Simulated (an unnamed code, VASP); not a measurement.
# PF5 (P6_3/mmc) in two plane-wave programs

Aim: how closely do two programs agree when they are given the same cell, functional and k mesh? The two relaxations start from unlike cells of this crystal (the structure described is the unnamed code's start), so only their ends are compared.

Method: plane waves, with VASP 6.6.1 beside it; PBEsol, in the unnamed code.

### Step 1. The starting structure

Symmetry: P6_3/mmc, No. 194, hexagonal system. Conventional cell: a = 5.447 Å, b = 5.447 Å, c = 6.025 Å, α = 90.00°, β = 90.00°, γ = 120.00°. Nearest to P lie 5 F at 1.54 to 1.60 Å. Nearest to F lie 1 P at 1.54 Å. Nearest to F lie 1 P at 1.60 Å. Farther neighbours and most contacts between anions are not listed.

As a file:

```
P F
1.0
     5.44665    0.00000    0.00000
    -2.72332    4.71693    0.00000
     0.00000    0.00000    6.02489
P F
2 10
Cartesian
  2.7233 1.5723 4.5187
  0.0000 3.1446 1.5062
  2.7233 3.1096 4.5187
  -1.3314 3.9133 1.5062
  0.0000 3.1446 3.1025
  2.7233 1.5723 0.0900
  2.7233 1.5723 2.9224
  0.0000 3.1446 5.9348
  0.0000 1.6073 1.5062
  4.0547 0.8036 4.5187
  1.3920 0.8036 4.5187
  1.3314 3.9133 1.5062
```

### Step 2. VASP: relaxation of cell and atoms, PBEsol

The relaxed volume is the usual yardstick between codes: in a stiff, nearly cubic crystal its relative difference is about their pressure difference at one cell divided by the bulk modulus.

Lines of VASP's logs that name or quote its potential files are left out.

File INCAR:

```
SYSTEM = PF5
PREC = Accurate
ENCUT = 600
EDIFF = 1E-07
NELM = 120
ISMEAR = -1
SIGMA = 0.01
LREAL = .FALSE.
ALGO = Normal
GGA = PS
NBANDS = 52
LORBIT = 11
LWAVE = .FALSE.
LCHARG = .FALSE.
ISIF = 3
IBRION = 2
NSW = 80
EDIFFG = -0.005
LASPH = .TRUE.
GGA_COMPAT = .FALSE.
NELMIN = 4
EFERMI = MIDGAP
KPAR = 2
```

File POSCAR:

```
PF5
1.0
    5.6929273377      0.0000000265      0.0000000000
   -2.8464631233      4.9302197565      0.0000000000
    0.0000000000      0.0000000000      6.3220294517
P F
2 10
Direct
    0.6666666054      0.3333333944      0.7500000000
    0.3333332720      0.6666667278      0.2500000000
    0.8241397122      0.6482796081      0.7500000000
    0.1758601652      0.8241398346      0.2500000000
    0.3333332720      0.6666667278      0.5034326534
    0.6666666054      0.3333333944      0.0034326534
    0.6666666054      0.3333333944      0.4965673466
    0.3333332720      0.6666667278      0.9965673466
    0.1758601652      0.3517205141      0.2500000000
    0.8241397122      0.1758602876      0.7500000000
    0.3517203917      0.1758602876      0.7500000000
    0.6482794857      0.8241398346      0.2500000000
```

File KPOINTS:

```
Automatic mesh
0
Gamma
6 6 5
0 0 0
```

PAW data sets: P and F (PBE family, release 64).

Command:

```sh
$ mpirun -np 2 vasp_std
```

Numbers of over 12 decimals in the logs are rounded to 6 here.

What it wrote:

```text
[banner, memory and clock lines left out]
running    2 mpi-ranks, on    1 nodes
 distrk:  each k-point on    1 cores,    2 groups
 distr:  one band on    1 cores,    1 groups

 POSCAR found type information on POSCAR P F
 POSCAR found :  2 types and      12 ions
|                                                                             |
|               ----> ADVICE to this user running VASP <----                  |
|                                                                             |
|     You enforced a specific xc type in the INCAR file but a different       |
|     [... a line on the potential file left out ...]
|     I HOPE YOU KNOW WHAT YOU ARE DOING!                                     |
|                                                                             |

 LDA part: xc-table for (Slater+PW92), standard interpolation
 POSCAR, INCAR and KPOINTS ok, starting setup
 FFT: planning ... GRIDC
 FFT: planning ... GRID_SOFT
 FFT: planning ... GRID
 WAVECAR not read
 entering main loop
       N       E                     dE             d eps       ncg     rms          rms(c)
DAV:   1     0.654526140172E+03    0.65453E+03   -0.48886E+04  2192   0.162E+03
DAV:   2    -0.265353778781E+02   -0.68106E+03   -0.66336E+03  2672   0.377E+02
DAV:   3    -0.669321740923E+02   -0.40397E+02   -0.40177E+02  2664   0.953E+01
DAV:   4    -0.673979932670E+02   -0.46582E+00   -0.46517E+00  2560   0.115E+01
DAV:   5    -0.674030486787E+02   -0.50554E-02   -0.50543E-02  2540   0.120E+00    0.286E+01
DAV:   6    -0.624518635102E+02    0.49512E+01   -0.15407E+01  2516   0.202E+01    0.153E+01
DAV:   7    -0.623785442892E+02    0.73319E-01   -0.11433E+00  2564   0.525E+00    0.399E+00
DAV:   8    -0.623624815242E+02    0.16063E-01   -0.44729E-02  2568   0.131E+00    0.120E+00
DAV:   9    -0.623634009763E+02   -0.91945E-03   -0.63426E-03  2576   0.544E-01    0.298E-01
DAV:  10    -0.623640128020E+02   -0.61183E-03   -0.13514E-03  2520   0.203E-01    0.227E-01
DAV:  11    -0.623640416530E+02   -0.28851E-04   -0.61320E-05  2524   0.546E-02    0.135E-01
DAV:  12    -0.623640858003E+02   -0.44147E-04   -0.10334E-04  2352   0.693E-02    0.123E-02
DAV:  13    -0.623640881688E+02   -0.23684E-05   -0.11676E-05  2560   0.254E-02    0.154E-02
DAV:  14    -0.623640883552E+02   -0.18647E-06   -0.19840E-06  2616   0.900E-03    0.952E-03
DAV:  15    -0.623640885019E+02   -0.14670E-06   -0.22916E-07  1688   0.272E-03    0.453E-03
DAV:  16    -0.623640886230E+02   -0.12111E-06   -0.12604E-07  1632   0.251E-03    0.107E-03
DAV:  17    -0.623640886018E+02    0.21190E-07   -0.20422E-08  1296   0.767E-04
   1 F= -.62364089E+02 E0= -.62364089E+02  d E =-.623641E+02
[... from here on, the cycles between the ionic steps are left out ...]
   2 F= -.62364159E+02 E0= -.62364159E+02  d E =-.707856E-04
   3 F= -.62364217E+02 E0= -.62364217E+02  d E =-.128031E-03
   4 F= -.62364415E+02 E0= -.62364415E+02  d E =-.198522E-03
   5 F= -.62364976E+02 E0= -.62364976E+02  d E =-.759116E-03
   6 F= -.62365942E+02 E0= -.62365942E+02  d E =-.172518E-02
   7 F= -.62367171E+02 E0= -.62367171E+02  d E =-.295449E-02
   8 F= -.62366236E+02 E0= -.62366236E+02  d E =-.201960E-02
   9 F= -.62367396E+02 E0= -.62367396E+02  d E =-.317903E-02
  10 F= -.62366017E+02 E0= -.62366017E+02  d E =0.137864E-02
 trial-energy change:    0.001379  1 .order    0.001366   -0.000523    0.003254
 step:   0.4475(harm=  0.4555)  dis= 0.00046  next Energy=   -62.367431 (dE=-0.355E-04)
 bond charge predicted
       N       E                     dE             d eps       ncg     rms          rms(c)
DAV:   1    -0.623679088712E+02   -0.18919E-02   -0.46637E-01  2204   0.391E+00    0.411E-01
DAV:   2    -0.623678168239E+02    0.92047E-04   -0.15210E-02  2504   0.640E-01    0.164E-01
DAV:   3    -0.623675036251E+02    0.31320E-03   -0.33593E-04  2504   0.119E-01    0.692E-02
DAV:   4    -0.623674336683E+02    0.69957E-04   -0.15707E-04  2500   0.797E-02    0.157E-02
DAV:   5    -0.623674320986E+02    0.15696E-05   -0.15531E-05  2344   0.229E-02    0.118E-02
DAV:   6    -0.623674314912E+02    0.60742E-06   -0.13701E-06  2524   0.688E-03    0.537E-03
DAV:   7    -0.623674310930E+02    0.39819E-06   -0.60978E-07  2120   0.546E-03    0.996E-04
DAV:   8    -0.623674310500E+02    0.43024E-07   -0.11287E-07  1856   0.213E-03
  11 F= -.62367431E+02 E0= -.62367431E+02  d E =-.353887E-04
 curvature:  -0.29 expect dE=-0.247E-05 dE for cont linesearch -0.274E-08
 trial: gam= 0.05708 g(F)=  0.222E-05 g(S)=  0.626E-05 ort = 0.138E-05 (trialstep = 0.272E+01)
 search vector abs. value=  0.930E-05
 reached required accuracy - stopping structural energy minimisation
```

Parts of OUTCAR (step 2):

```text
ion  position               nearest neighbor table
   1  0.667  0.333  0.750-  10 1.55   3 1.55  11 1.55   6 1.60   7 1.60
   2  0.333  0.667  0.250-   4 1.55   9 1.55  12 1.55   5 1.60   8 1.60
   3  0.824  0.648  0.750-   1 1.55
   4  0.176  0.824  0.250-   2 1.55
   5  0.333  0.667  0.503-   2 1.60
   6  0.667  0.333  0.003-   1 1.60
   7  0.667  0.333  0.497-   1 1.60
   8  0.333  0.667  0.997-   2 1.60
   9  0.176  0.352  0.250-   2 1.55
  10  0.824  0.176  0.750-   1 1.55
  11  0.352  0.176  0.750-   1 1.55
  12  0.648  0.824  0.250-   2 1.55

  LATTYP: Found a hexagonal cell.
 ALAT       =     5.6929273377
 C/A-ratio  =     1.1105059096

 Subroutine GETGRP returns: Found 24 space group operations
 (whereof 12 operations were pure point group operations)

The static configuration has the point symmetry D_3d.
 The point group associated with its full space group is D_6h.

 Found     21 irreducible k-points:

   k-points           NKPTS =     21   k-points in BZ     NKDIM =     21   number of bands    NBANDS=     52

   dimension x,y,z NGX =    48 NGY =   48 NGZ =   54
   dimension x,y,z NGXF=    96 NGYF=   96 NGZF=  108

   ENCUT  =  600.0 eV  44.10 Ry    6.64 a.u.  11.37 11.37 12.63*2*pi/ulx,y,z

   NELECT =      80.0000    total number of electrons

 k-points in reciprocal lattice and weights: Automatic mesh
   0.00000000  0.00000000  0.00000000       0.006
   0.16666667  0.00000000  0.00000000       0.033
   0.33333333  0.00000000  0.00000000       0.033
   0.50000000  0.00000000  0.00000000       0.017
   0.16666667  0.16666667  0.00000000       0.033
   0.33333333  0.16666667  0.00000000       0.067
   0.33333333  0.33333333  0.00000000       0.011
   0.00000000  0.00000000  0.20000000       0.011
   0.16666667  0.00000000  0.20000000       0.067
[...]
0.33333333  0.16666667  0.40000000       0.133
   0.33333333  0.33333333  0.40000000       0.022

 average (electrostatic) potential at core
       1 -92.3023       2 -92.3023       3 -81.0434       4 -81.0434       5 -80.0827
       6 -80.0827       7 -80.0827       8 -80.0827       9 -81.0433      10 -81.0433
      11 -81.0434      12 -81.0433

 E-fermi :  -0.0030

 k-point     1 :       0.0000    0.0000    0.0000
  band No.  band energies     occupation
    ...
     36      -4.4028      2.00000
     37      -3.7829      2.00000
     38      -3.7829      2.00000
     39      -3.6167      2.00000
     40      -3.6167      2.00000
     41       3.6106      0.00000
     42       5.3496      0.00000
     43       7.2352      0.00000
     44       7.2352      0.00000
     45       7.2913      0.00000
    ...

 k-point     2 :       0.1667    0.0000    0.0000
  band No.  band energies     occupation
    ...
     36      -4.3774      2.00000
     37      -3.7768      2.00000
     38      -3.7755      2.00000
     39      -3.6381      2.00000
     40      -3.6245      2.00000
     41       3.8370      0.00000
     42       5.3948      0.00000
     43       7.1622      0.00000
     44       7.2459      0.00000
     45       7.2470      0.00000
    ...

 k-point     3 :       0.3333    0.0000    0.0000
  band No.  band energies     occupation
    ...
     36      -4.3373      2.00000
     37      -3.7608      2.00000
     38      -3.7573      2.00000
     39      -3.6869      2.00000
     40      -3.6434      2.00000
     41       4.3962      0.00000
     42       5.4091      0.00000
     43       7.0273      0.00000
     44       7.1278      0.00000
     45       7.2988      0.00000
    ...

  Total       -0.0037250     -0.0037250     -0.0391152     -0.0000000      0.0000000      0.0000000
  in kB       -0.0348659     -0.0348659     -0.3661213     -0.0000000      0.0000000      0.0000000
  external PRESSURE =      -0.1452844 kB  Pullay stress =       0.0000000 kB

  energy-cutoff  :      600.00
  volume of cell :      171.17
      direct lattice vectors                 reciprocal lattice vectors
     5.617862306  0.000000017  0.000000000     0.178003650  0.102770435 -0.000000000
    -2.808930622  4.865211534  0.000000000    -0.000000001  0.205540908  0.000000000
     0.000000000 -0.000000000  6.262654532    -0.000000000 -0.000000000  0.159676699

 POSITION                                       TOTAL-FORCE (eV/Angst)
 -----------------------------------------------------------------------------------
      2.80893      1.62174      4.69699        -0.000000      0.000000      0.000000
     -0.00000      3.24347      1.56566        -0.000000     -0.000000      0.000000
      2.80893      3.17379      4.69699        -0.000000     -0.002767      0.000000
     -1.34411      4.01950      1.56566         0.002396     -0.001383      0.000000
     -0.00000      3.24347      3.16802        -0.000000      0.000000      0.000094
      2.80893      1.62174      0.03669        -0.000000     -0.000000      0.000094
      2.80893      1.62174      3.09463        -0.000000     -0.000000     -0.000094
     -0.00000      3.24347      6.22596        -0.000000      0.000000     -0.000094
     -0.00000      1.69143      1.56566         0.000000      0.002767     -0.000000
      4.15304      0.84571      4.69699        -0.002396      0.001383      0.000000
      1.46482      0.84571      4.69699         0.002396      0.001383     -0.000000
      1.34411      4.01950      1.56566        -0.002396     -0.001383      0.000000
 -----------------------------------------------------------------------------------
    total drift:                                0.008073     -0.004649     -0.000437

  FREE ENERGIE OF THE ION-ELECTRON SYSTEM (eV)
  ---------------------------------------------------
  free  energy   TOTEN  =       -62.3674310500 eV

  energy  without entropy=      -62.3674310500  energy(sigma->0) =      -62.36743105

 reached required accuracy - stopping structural energy minimisation

 total charge
# of ion       s       p       d       tot
------------------------------------------
    1        0.858   1.366   0.000   2.224
    2        0.858   1.366   0.000   2.224
    3        1.748   4.384   0.000   6.132
    4        1.748   4.384   0.000   6.132
    5        1.743   4.393   0.000   6.136
    6        1.743   4.393   0.000   6.136
    7        1.743   4.393   0.000   6.136
    8        1.743   4.393   0.000   6.136
    9        1.748   4.384   0.000   6.132
   10        1.748   4.384   0.000   6.132
   11        1.748   4.384   0.000   6.132
   12        1.748   4.384   0.000   6.132
--------------------------------------------------
tot         19.174  46.611   0.000  65.785

[... 3 further parts left out ...]
```

CONTCAR:

```
PF5
   1.00000000000000
     5.6178623063530750    0.0000000174972954    0.0000000000000000
    -2.8089306223139414    4.8652115340159803    0.0000000000000000
     0.0000000000000000   -0.0000000000000000    6.2626545316111848
  P               F
     2    10
Direct
     0.6666666054000032    0.3333333944000003    0.7500000000000000
     0.3333332719999973    0.6666667277999991    0.2500000000000000
     0.8261713854527085    0.6523429546065992    0.7500000000000000
     0.1738284919465660    0.8261715078538908    0.2500000000000000
     0.3333332719999973    0.6666667277999991    0.5058592588764317
     0.6666666054000032    0.3333333944000003    0.0058592588764316
     0.6666666054000032    0.3333333944000003    0.4941407411235684
     0.3333332719999973    0.6666667277999991    0.9941407411235683
     0.1738284919472919    0.3476571675934002    0.2500000000000000
     0.8261713854534346    0.1738286143461085    0.7500000000000000
     0.3476570451938577    0.1738286143472949    0.7500000000000000
     0.6523428322061426    0.8261715078527044    0.2500000000000000
```

The run keeps the 24 symmetry operations of its start, so it cannot find a distortion of lower symmetry.

(Continued in part 2 of 2.)

[Lines on the potential files, build, host, timing and source positions are cut from VASP's logs without a mark.]

[Logs are printed without paths, hosts, clocks, repeated set-up lines and the standing remarks that a program may print on its own settings, such as how far it seeks lower states.]

[Hosts, paths, dates, database ids (printed as entryN), source tags and the programs' standing remarks are cut or masked in the printed files.]

[VASP runs that did not converge can be left out without a line of their own.]
